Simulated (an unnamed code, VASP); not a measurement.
# Cross-check of Cu2Se between VASP and the unnamed code, part 2 of 2

One calculation is typed for both programs; each brings its own data sets. How far apart do they land? The cell is taken from a series of runs on this material, whose earlier steps may have relaxed, scaled, displaced or heated it; both programs get it as it stands.

VASP 6.6.1 and the unnamed code.

So far: Set-up; the unnamed code: zone-centre phonons, PBEsol.

## (3) VASP: zone-centre phonons, PBEsol

Level of this step: PBEsol, no spin polarisation; plane waves and PAW (Cu, Se) (VASP).

The same cell, functional, mesh and smearing now go to VASP, with its own data sets.

Lines of VASP's logs that name or quote its potential files are left out.

INCAR

```
SYSTEM = Cu2Se
PREC = Accurate
ENCUT = 600
EDIFF = 1E-08
NELM = 120
ISMEAR = 1
SIGMA = 0.2
LREAL = .FALSE.
ALGO = Normal
GGA = PS
NBANDS = 20
LASPH = .TRUE.
LORBIT = 11
LWAVE = .FALSE.
LCHARG = .FALSE.
ISIF = 2
IBRION = 8
GGA_COMPAT = .FALSE.
KPAR = 2
```

POSCAR

```
Cu2Se
1.0
    0.0000000000      2.8591522412      2.8591522412
    2.8591522412      0.0000000000      2.8591522412
    2.8591522412      2.8591522412      0.0000000000
Cu Se
2 1
Direct
    0.7500000000      0.7500000000      0.7500000000
    0.2500000000      0.2500000000      0.2500000000
    0.0000000000      0.0000000000      0.0000000000
```

KPOINTS

```
Automatic mesh
0
Gamma
12 12 12
0 0 0
```

The projector-augmented-wave data sets are Cu and Se (PBE family, release 64).

On the command line:

```bash
$ mpirun -np 2 vasp_std
```

Numbers of over 12 decimals in the logs are rounded to 6 here.

The program printed:

```text
[banner, memory and clock lines left out]
running    2 mpi-ranks, on    1 nodes
 distrk:  each k-point on    1 cores,    2 groups
 distr:  one band on    1 cores,    1 groups

 POSCAR found type information on POSCAR CuSe
 POSCAR found :  2 types and       3 ions
|                                                                             |
|               ----> ADVICE to this user running VASP <----                  |
|                                                                             |
|     You enforced a specific xc type in the INCAR file but a different       |
|     [... a line on the potential file left out ...]
|     I HOPE YOU KNOW WHAT YOU ARE DOING!                                     |
|                                                                             |

 LDA part: xc-table for (Slater+PW92), standard interpolation
 POSCAR, INCAR and KPOINTS ok, starting setup
 FFT: planning ... GRIDC
 FFT: planning ... GRID_SOFT
 FFT: planning ... GRID
 WAVECAR not read
 entering main loop
       N       E                     dE             d eps       ncg     rms          rms(c)
DAV:   1     0.193138993814E+03    0.19314E+03   -0.14391E+04  2896   0.227E+03
DAV:   2     0.446819697436E+00   -0.19269E+03   -0.18490E+03  2892   0.348E+02
DAV:   3    -0.133348896528E+02   -0.13782E+02   -0.13219E+02  3548   0.115E+02
DAV:   4    -0.137593780201E+02   -0.42449E+00   -0.42204E+00  3724   0.188E+01
DAV:   5    -0.137672600204E+02   -0.78820E-02   -0.78801E-02  3604   0.212E+00    0.108E+01
DAV:   6    -0.134999931271E+02    0.26727E+00   -0.20136E+01  3264   0.106E+02    0.703E+00
DAV:   7    -0.124336509363E+02    0.10663E+01   -0.43731E+00  3304   0.587E+01    0.173E+00
DAV:   8    -0.124343006749E+02   -0.64974E-03   -0.27109E-01  4400   0.966E+00    0.107E+00
DAV:   9    -0.124202145564E+02    0.14086E-01   -0.54265E-02  3628   0.571E+00    0.892E-02
DAV:  10    -0.124204643908E+02   -0.24983E-03   -0.23774E-03  4520   0.766E-01    0.803E-02
DAV:  11    -0.124204131318E+02    0.51259E-04   -0.79469E-04  3364   0.711E-01    0.332E-02
DAV:  12    -0.124203921517E+02    0.20980E-04   -0.63754E-05  3760   0.206E-01    0.122E-02
DAV:  13    -0.124203903550E+02    0.17967E-05   -0.82188E-06  4912   0.529E-02    0.314E-03
DAV:  14    -0.124203903222E+02    0.32826E-07   -0.21197E-06  4524   0.280E-02    0.363E-03
DAV:  15    -0.124203903898E+02   -0.67622E-07   -0.20723E-07  4296   0.977E-03    0.153E-03
DAV:  16    -0.124203904007E+02   -0.10880E-07   -0.63521E-08  3936   0.568E-03    0.231E-04
DAV:  17    -0.124203904157E+02   -0.15073E-07   -0.60503E-09  1968   0.119E-03    0.569E-05
DAV:  18    -0.124203904200E+02   -0.42369E-08   -0.56268E-09  1832   0.120E-03
   1 F= -.12420390E+02 E0= -.12420435E+02  d E =0.134092E-03
 Linear response reoptimize wavefunctions to high precision
DAV:   1    -0.124203904199E+02    0.13233E-09   -0.25719E-09  1852   0.966E-04
DAV:   2    -0.124203904200E+02   -0.10323E-09   -0.10372E-09  1796   0.302E-04
DAV:   3    -0.124203904200E+02   -0.45929E-10   -0.24501E-10  1752   0.229E-04
 Linear response DOF=           2
 Linear response progress:
  Degree of freedom:   1/  2
       N       E                     dE             d eps       ncg     rms          rms(c)
RMM:   1    -0.245655561607E+00   -0.24566E+00   -0.12679E-01 16268   0.469E+00
RMM:   2    -0.244908805304E+00    0.74676E-03   -0.69363E-03 14170   0.119E+00    0.705E-02
RMM:   3    -0.245375019012E+00   -0.46621E-03   -0.15487E-03 17136   0.314E-01    0.514E-02
RMM:   4    -0.245861320049E+00   -0.48630E-03   -0.12260E-04 17165   0.918E-02    0.129E-02
RMM:   5    -0.245760016645E+00    0.10130E-03   -0.66179E-06 17658   0.182E-02    0.277E-03
RMM:   6    -0.245752121458E+00    0.78952E-05   -0.61017E-07 18450   0.645E-03    0.447E-04
RMM:   7    -0.245751648834E+00    0.47262E-06   -0.57998E-08 16053   0.184E-03    0.346E-04
RMM:   8    -0.245749863527E+00    0.17853E-05    0.11221E-09 15415   0.101E-03    0.221E-04
RMM:   9    -0.245747628026E+00    0.22355E-05   -0.26606E-10 17151   0.481E-04    0.667E-05
RMM:  10    -0.245747307309E+00    0.32072E-06   -0.33558E-09 16259   0.210E-04    0.318E-05
RMM:  11    -0.245747221983E+00    0.85326E-07   -0.35112E-10 17833   0.127E-04    0.164E-05
RMM:  12    -0.245747094397E+00    0.12759E-06   -0.17152E-09 17561   0.593E-05    0.574E-06
RMM:  13    -0.245747103088E+00   -0.86911E-08   -0.16011E-09 18488   0.451E-05    0.255E-06
 first order change of Fermi-energy  -0.76781E-04
 force on displaced ion       1 direction 1 :  -1.899   0.000   0.000
 Linear response progress:
  Degree of freedom:   2/  2
       N       E                     dE             d eps       ncg     rms          rms(c)
RMM:   1    -0.801846813716E-01   -0.80185E-01    0.14170E-01 14883   0.243E+00
RMM:   2    -0.804358657553E-01   -0.25118E-03   -0.11588E-02  8842   0.114E+00    0.113E-01
RMM:   3    -0.811492966481E-01   -0.71343E-03   -0.19651E-03 10444   0.297E-01    0.520E-02
RMM:   4    -0.814054039612E-01   -0.25611E-03   -0.14785E-04 10191   0.915E-02    0.929E-03
RMM:   5    -0.814365361713E-01   -0.31132E-04   -0.14644E-05 10888   0.260E-02    0.657E-03
RMM:   6    -0.814356705387E-01    0.86563E-06   -0.11212E-06  9627   0.741E-03    0.746E-04
RMM:   7    -0.814366844655E-01   -0.10139E-05   -0.22542E-08  8993   0.413E-03    0.455E-04
RMM:   8    -0.814372050581E-01   -0.52059E-06   -0.10301E-07 10275   0.153E-03    0.415E-04
RMM:   9    -0.814372240373E-01   -0.18979E-07   -0.38634E-09 10588   0.432E-04    0.134E-04
RMM:  10    -0.814369368474E-01    0.28719E-06    0.66780E-09  9811   0.158E-04    0.535E-05
RMM:  11    -0.814366905136E-01    0.24633E-06    0.85314E-10 10014   0.711E-05    0.900E-06
RMM:  12    -0.814367693862E-01   -0.78873E-07    0.67294E-09 10186   0.411E-05    0.320E-06
RMM:  13    -0.814367760450E-01   -0.66588E-08    0.39531E-09 11152   0.261E-05    0.164E-06
 first order change of Fermi-energy   0.12763E-02
 force on displaced ion       3 direction 1 :  -1.832   0.000   0.000
 Linear response finished
```

From OUTCAR (step 3):

```text
ion  position               nearest neighbor table
   1  0.750  0.750  0.750-   3 2.48   3 2.48   3 2.48   3 2.48
   2  0.250  0.250  0.250-   3 2.48   3 2.48   3 2.48   3 2.48
   3  0.000  0.000  0.000-   1 2.48   1 2.48   1 2.48   2 2.48   2 2.48   2 2.48   2 2.48   1 2.48

  LATTYP: Found a face centered cubic cell.
 ALAT       =     5.7183044824

 Subroutine GETGRP returns: Found 48 space group operations
 (whereof 48 operations were pure point group operations)

The static configuration has the point symmetry O_h .

 Found     72 irreducible k-points:

   k-points           NKPTS =     72   k-points in BZ     NKDIM =     72   number of bands    NBANDS=     20

   dimension x,y,z NGX =    32 NGY =   32 NGZ =   32
   dimension x,y,z NGXF=    64 NGYF=   64 NGZF=   64

   ENCUT  =  600.0 eV  44.10 Ry    6.64 a.u.   8.08  8.08  8.08*2*pi/ulx,y,z

   NELECT =      28.0000    total number of electrons

 k-points in reciprocal lattice and weights: Automatic mesh
   0.00000000  0.00000000  0.00000000       0.001
   0.08333333  0.00000000  0.00000000       0.005
   0.16666667  0.00000000  0.00000000       0.005
   0.25000000  0.00000000  0.00000000       0.005
   0.33333333  0.00000000  0.00000000       0.005
   0.41666667  0.00000000  0.00000000       0.005
   0.50000000  0.00000000  0.00000000       0.002
   0.08333333  0.08333333  0.00000000       0.003
   0.16666667  0.08333333  0.00000000       0.014
[...]
-0.33333333  0.50000000  0.16666667       0.007
  -0.25000000  0.50000000  0.25000000       0.003

 average (electrostatic) potential at core
       1 -64.5107       2 -64.5107       3 -52.8915

  Total        0.1266534      0.1266534      0.1266534      0.0000000     -0.0000000      0.0000000
  in kB        4.3409596      4.3409596      4.3409596      0.0000000     -0.0000000      0.0000000
  external PRESSURE =       4.3409596 kB  Pullay stress =       0.0000000 kB

  energy-cutoff  :      600.00
  volume of cell :       46.75
      direct lattice vectors                 reciprocal lattice vectors
     0.000000000  2.859152241  2.859152241    -0.174877012  0.174877012  0.174877012
     2.859152241  0.000000000  2.859152241     0.174877012 -0.174877012  0.174877012
     2.859152241  2.859152241  0.000000000     0.174877012  0.174877012 -0.174877012

 POSITION                                       TOTAL-FORCE (eV/Angst)
 -----------------------------------------------------------------------------------
      4.28873      4.28873      4.28873        -0.000000     -0.000000     -0.000000
      1.42958      1.42958      1.42958         0.000000      0.000000      0.000000
      0.00000      0.00000      0.00000         0.000000     -0.000000      0.000000
 -----------------------------------------------------------------------------------
    total drift:                               -0.000000     -0.000000      0.000000

 Eigenvectors and eigenvalues of the dynamical matrix
 ----------------------------------------------------

   1 f  =    3.305626 THz    20.769861 2PiTHz  110.263816 cm-1    13.670965 meV
             X         Y         Z           dx          dy          dz
      4.288728  4.288728  4.288728    -0.073679   -0.409995    0.571380
      1.429576  1.429576  1.429576     0.073679    0.409995   -0.571380
      0.000000  0.000000  0.000000    -0.000000    0.000000    0.000000

   2 f  =    3.305626 THz    20.769861 2PiTHz  110.263816 cm-1    13.670965 meV
             X         Y         Z           dx          dy          dz
      4.288728  4.288728  4.288728    -0.035202   -0.571637   -0.414719
      1.429576  1.429576  1.429576     0.035202    0.571637    0.414719
      0.000000  0.000000  0.000000    -0.000000    0.000000    0.000000

   3 f  =    3.305626 THz    20.769861 2PiTHz  110.263816 cm-1    13.670965 meV
             X         Y         Z           dx          dy          dz
      4.288728  4.288728  4.288728     0.702376   -0.071658    0.039152
      1.429576  1.429576  1.429576    -0.702376    0.071658   -0.039152
      0.000000  0.000000  0.000000     0.000000    0.000000    0.000000

   4 f  =    3.057170 THz    19.208763 2PiTHz  101.976203 cm-1    12.643432 meV
             X         Y         Z           dx          dy          dz
      4.288728  4.288728  4.288728    -0.253722   -0.354946    0.079627
      1.429576  1.429576  1.429576    -0.253722   -0.354946    0.079627
      0.000000  0.000000  0.000000     0.445557    0.623316   -0.139831

   5 f  =    3.057170 THz    19.208763 2PiTHz  101.976203 cm-1    12.643432 meV
             X         Y         Z           dx          dy          dz
      4.288728  4.288728  4.288728    -0.363482    0.251223   -0.038337
      1.429576  1.429576  1.429576    -0.363482    0.251223   -0.038337
      0.000000  0.000000  0.000000     0.638306   -0.441169    0.067323

   6 f  =    3.057170 THz    19.208763 2PiTHz  101.976203 cm-1    12.643432 meV
             X         Y         Z           dx          dy          dz
      4.288728  4.288728  4.288728    -0.014422   -0.087190   -0.434616
      1.429576  1.429576  1.429576    -0.014422   -0.087190   -0.434616
      0.000000  0.000000  0.000000     0.025327    0.153114    0.763225

   7 f/i=    0.031989 THz     0.200996 2PiTHz    1.067053 cm-1     0.132298 meV
             X         Y         Z           dx          dy          dz
      4.288728  4.288728  4.288728    -0.550725   -0.000000   -0.000000
      1.429576  1.429576  1.429576    -0.550725   -0.000000    0.000000
      0.000000  0.000000  0.000000    -0.627218   -0.000000    0.000000

   8 f/i=    0.031989 THz     0.200996 2PiTHz    1.067053 cm-1     0.132298 meV
             X         Y         Z           dx          dy          dz
      4.288728  4.288728  4.288728     0.000000    0.535068    0.130388
      1.429576  1.429576  1.429576    -0.000000    0.535068    0.130388
      0.000000  0.000000  0.000000    -0.000000    0.609386    0.148498

   9 f/i=    0.031989 THz     0.200996 2PiTHz    1.067053 cm-1     0.132298 meV
             X         Y         Z           dx          dy          dz
      4.288728  4.288728  4.288728     0.000000   -0.130388    0.535068
      1.429576  1.429576  1.429576     0.000000   -0.130388    0.535068
      0.000000  0.000000  0.000000     0.000000   -0.148498    0.609386

 ELASTIC MODULI CONTR FROM IONIC RELAXATION (kBar)
 Direction    XX          YY          ZZ          XY          YZ          ZX
 --------------------------------------------------------------------------------
 XX          -0.0000     -0.0000     -0.0000     -0.0000      0.0000     -0.0000
 YY          -0.0000     -0.0000     -0.0000     -0.0000      0.0000     -0.0000
 ZZ          -0.0000     -0.0000     -0.0000     -0.0000      0.0000     -0.0000
 XY          -0.0000     -0.0000     -0.0000   -472.4919      0.0000      0.0000
 YZ           0.0000      0.0000      0.0000      0.0000   -472.4919      0.0000
 ZX          -0.0000     -0.0000     -0.0000      0.0000      0.0000   -472.4919
 --------------------------------------------------------------------------------
```

This run has no spin polarisation, so a moment on Cu, if there is one, isn't seen.

## (4) Comparison

Known differences besides the potentials themselves: the data sets hold 54 valence electrons in the unnamed code (on its PAW soft_1 files) and 28 in VASP; the cutoff is 420 eV in the unnamed code and 600 eV in VASP; the unnamed code makes its cores anew for this functional, VASP keeps those of its PBE data sets. Total energies have different zeros and are not compared.

Both answers:

| quantity | unnamed code | VASP | difference |
| --- | --- | --- | --- |
| optical mode 1 to 3 (cm⁻¹) | 96.4 | 102.0 | -5.48 % |
| optical mode 4 to 6 (cm⁻¹) | 106.3 | 110.3 | -3.59 % |

Modes are paired by rising frequency, not by their patterns, so a pair may set unlike modes beside each other; they are those without the splitting of longitudinal modes.

## (5) What came out

```json
{
 "r.m.s. difference of the optical zone-centre modes, each program's sorted by frequency (zone-centre phonons, PBEsol)": "4.8 cm⁻¹",
 "difference in optical mode 1 to 3 (zone-centre phonons, PBEsol)": "-5.5 %"
}
```

What this shows: The r.m.s. difference of the optical zone-centre modes, each program's sorted by frequency is 4.8 cm⁻¹ (zone-centre phonons, PBEsol). The data sets hold unlike numbers of valence electrons (54 in the unnamed code and 28 in VASP), so part of the differences may come from the potentials. Among the rows given in per cent, the largest difference of the zone-centre phonons, PBEsol pair is in optical mode 1 to 3, -5.5 %. Such differences can come from data sets, numerical settings and the points named under the comparisons, not from the functional's error against experiment.

[Lines on the potential files, build, host, timing and source positions are cut from VASP's logs without a mark.]

[Logs are printed without paths, hosts, clocks, repeated set-up lines and the standing remarks that a program may print on its own settings, such as how far it seeks lower states.]

[Hosts, paths, dates, database ids (printed as entryN), source tags and the programs' standing remarks are cut or masked in the printed files.]

[VASP runs that did not converge can be left out without a line of their own.]
